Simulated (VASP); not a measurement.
# ZnSe (F-43m) in VASP: notebook, part 2 of 2

VASP 6.6.1. The steps go on from the part before.

### 3 Single point, PBE+D3(BJ)

This run uses another cell than the first one, of 22.76 Å³/atom.

Input file INCAR:

```
PREC = Accurate ; ENCUT = 500
EDIFF = 1E-6 ; ISMEAR = 0
SIGMA = 0.1 ; LREAL = F
LASPH = T ; NELM = 120
ALGO = Normal ; ISIF = 2
LWAVE = F ; LCHARG = T
GGA = PE ; IVDW = 12
LELF = T ; LVHAR = T
NBANDS = 16 ; GGA_COMPAT = F
```

Input file KPOINTS:

```
Automatic mesh
0
Gamma
  6 6 6
```

Input file POSCAR:

```
ZnSe
1.0
    0.0000000000      2.8338000000      2.8338000000
    2.8338000000      0.0000000000      2.8338000000
    2.8338000000      2.8338000000      0.0000000000
Zn Se
1 1
Direct
    0.0000000000      0.0000000000      0.0000000000
    0.7500000000      0.7500000000      0.7500000000
```

Potentials or basis: VASP PAW PBE potentials, release 64 (Zn, Se).

Run with:

```
$ cat potpaw_PBE.64/Zn/POTCAR potpaw_PBE.64/Se/POTCAR > POTCAR
$ mpirun -np 1 vasp_std > vasp.out
```

OUTCAR:

```text
PREC = Accurate
   ENCUT = 500
   EDIFF = 1E-6
   ISMEAR = 0
   LREAL = F
   LASPH = T
   NELM = 120
   ISIF = 2
   GGA = PE
   IVDW = 12
 IVDW          = 12

 ion  position               nearest neighbor table
   1  0.000  0.000  0.000-   2 2.45   2 2.45   2 2.45   2 2.45
   2  0.750  0.750  0.750-   1 2.45   1 2.45   1 2.45   1 2.45

  LATTYP: Found a face centered cubic cell.
 ALAT       =     5.6676000000

  Lattice vectors:

 A1 = (   0.0000000000,   2.8338000000,   2.8338000000)
[... 479 lines left out ...]

------------------------ aborting loop because EDIFF is reached ----------------------------------------

 Edisp (eV)   -0.64454

 E8    (eV) :    -0.2695

  FORCE on cell =-STRESS in cart. coord.  units (eV):
  Direction    XX          YY          ZZ          XY          YZ          ZX
  --------------------------------------------------------------------------------------
  -------------------------------------------------------------------------------------
  Total      -0.04458    -0.04458    -0.04458     0.00000     0.00000    -0.00000
  in kB      -1.56939    -1.56939    -1.56939     0.00000     0.00000    -0.00000
  external pressure =       -1.57 kB  Pullay stress =        0.00 kB

 VOLUME and BASIS-vectors are now :
 -----------------------------------------------------------------------------
  energy-cutoff  :      500.00
  volume of cell :       45.51
      direct lattice vectors                 reciprocal lattice vectors
     0.000000000  2.833800000  2.833800000    -0.176441527  0.176441527  0.176441527
     2.833800000  0.000000000  2.833800000     0.176441527 -0.176441527  0.176441527
     2.833800000  2.833800000  0.000000000     0.176441527  0.176441527 -0.176441527

 POSITION                                       TOTAL-FORCE (eV/Angst)
 -----------------------------------------------------------------------------------
      0.00000      0.00000      0.00000         0.000000      0.000000      0.000000
      4.25070      4.25070      4.25070        -0.000000     -0.000000     -0.000000
 -----------------------------------------------------------------------------------
    total drift:                                0.000000      0.000000      0.000000

  FREE ENERGIE OF THE ION-ELECTRON SYSTEM (eV)
  ---------------------------------------------------
  free  energy   TOTEN  =        -6.6593448562 eV

  energy  without entropy=       -6.6593448561  energy(sigma->0) =       -6.65934486
```

stdout:

```text
POSCAR found type information on POSCAR ZnSe
 POSCAR found :  2 types and       2 ions
 scaLAPACK will be used
 LDA part: xc-table for (Slater+PW92), standard interpolation
 POSCAR, INCAR and KPOINTS ok, starting setup
 FFT: planning ... GRIDC
 FFT: planning ... GRID_SOFT
 FFT: planning ... GRID
 WAVECAR not read
 entering main loop
```

Run time: 9.1 s. Hardware: 1 thread of Intel Xeon 8481C, shared host; peak memory 0.18 GiB.

Results:

- Free energy: -6.6593 eV
- Pressure: -0.2 GPa
- Band gap on the k mesh: 1.29 eV
- Dispersion energy per atom: -0.322 eV

Levels at points of the mesh, in eV from the valence-band top:
```csv
k point,band 7,band 8,band 9,band 10,band 11,band 12
"(0.00, 0.00, 0.00)",0.00,0.00,0.00,1.29,5.80,5.80
"(0.50, 0.00, 0.00)",-5.23,-0.87,-0.87,2.54,6.38,6.38
"(0.50, 0.50, 0.00)",-4.76,-2.19,-2.19,2.98,3.46,10.74
```

### 4 Single point, PBE+D3(BJ)

Input file INCAR:

```
PREC = Accurate
ENCUT = 500
EDIFF = 1E-6
ISMEAR = 0
SIGMA = 0.02
LREAL = False
LASPH = True
NELM = 120
ALGO = Normal
ISIF = 2
LWAVE = False
LCHARG = True
GGA = PE
IVDW = 12
LELF = True
LVHAR = True
NBANDS = 16
GGA_COMPAT = False
```

Input file KPOINTS:

```
Automatic mesh
0
Gamma
  8 8 8
```

Input file POSCAR:

```
ZnSe
1.0
    0.0000000000      2.8274968075      2.8274968075
    2.8274968075      0.0000000000      2.8274968075
    2.8274968075      2.8274968075      0.0000000000
Zn Se
1 1
Direct
    0.0000000000      0.0000000000      0.0000000000
    0.7500000000      0.7500000000      0.7500000000
```

Run with:

```
$ cat potpaw_PBE.64/Zn/POTCAR potpaw_PBE.64/Se/POTCAR > POTCAR
$ mpirun -np 1 vasp_std > vasp.out
```

Run time: 12 s. Hardware: 1 thread of Intel Xeon 8481C, shared host; peak memory 0.18 GiB.

It converged, with:

| Item | Value |
| --- | --- |
| Free energy | -6.6645 eV |
| Pressure | 0.2 GPa |
| Band gap on the k mesh | 1.32 eV |
| Dispersion energy per atom | -0.325 eV |

Levels at points of the mesh, in eV from the valence-band top:
```tsv
k point	band 7	band 8	band 9	band 10	band 11	band 12
(0.00, 0.00, 0.00)	0.00	0.00	0.00	1.32	5.80	5.80
(0.50, 0.00, 0.00)	-5.27	-0.88	-0.88	2.55	6.38	6.38
(0.50, 0.50, 0.00)	-4.78	-2.21	-2.21	2.97	3.46	10.79
```

### 5 Against experiment

Step 2. Measured gap of ZnSe: 2.695 eV (an exciton energy, a little under the gap; 300 K; “Alloy Disordering Effects on the Thermal Conductivity and Energy Gap Temperature Dependence of Cd1−xZnxSe Ternary Crystals Grown by the Bridgman Method”, 2023, pmc:10253836). This calculation gives 1.32 eV (-1.38 eV). So large a miss can be the level of theory's own, or it may mean another phase, state or a wrong row. Spin-orbit coupling on Se is left out. The value is that of PBE+D3(BJ), without temperature or zero-point motion. Semilocal functionals fall short of measured gaps as a rule.

Step 3. Measured gap of ZnSe: 2.695 eV (an exciton energy, a little under the gap; 300 K; “Alloy Disordering Effects on the Thermal Conductivity and Energy Gap Temperature Dependence of Cd1−xZnxSe Ternary Crystals Grown by the Bridgman Method”, 2023, pmc:10253836). This calculation gives 1.29 eV (-1.41 eV). So large a miss can be the level of theory's own, or it may mean another phase, state or a wrong row. Spin-orbit coupling on Se is left out. The value is that of PBE+D3(BJ), without temperature or zero-point motion. Semilocal functionals fall short of measured gaps as a rule.

Step 4. Measured gap of ZnSe: 2.695 eV (an exciton energy, a little under the gap; 300 K; “Alloy Disordering Effects on the Thermal Conductivity and Energy Gap Temperature Dependence of Cd1−xZnxSe Ternary Crystals Grown by the Bridgman Method”, 2023, pmc:10253836). This calculation gives 1.32 eV (-1.38 eV). So large a miss can be the level of theory's own, or it may mean another phase, state or a wrong row. Spin-orbit coupling on Se is left out. The value is that of PBE+D3(BJ), without temperature or zero-point motion. Semilocal functionals fall short of measured gaps as a rule.
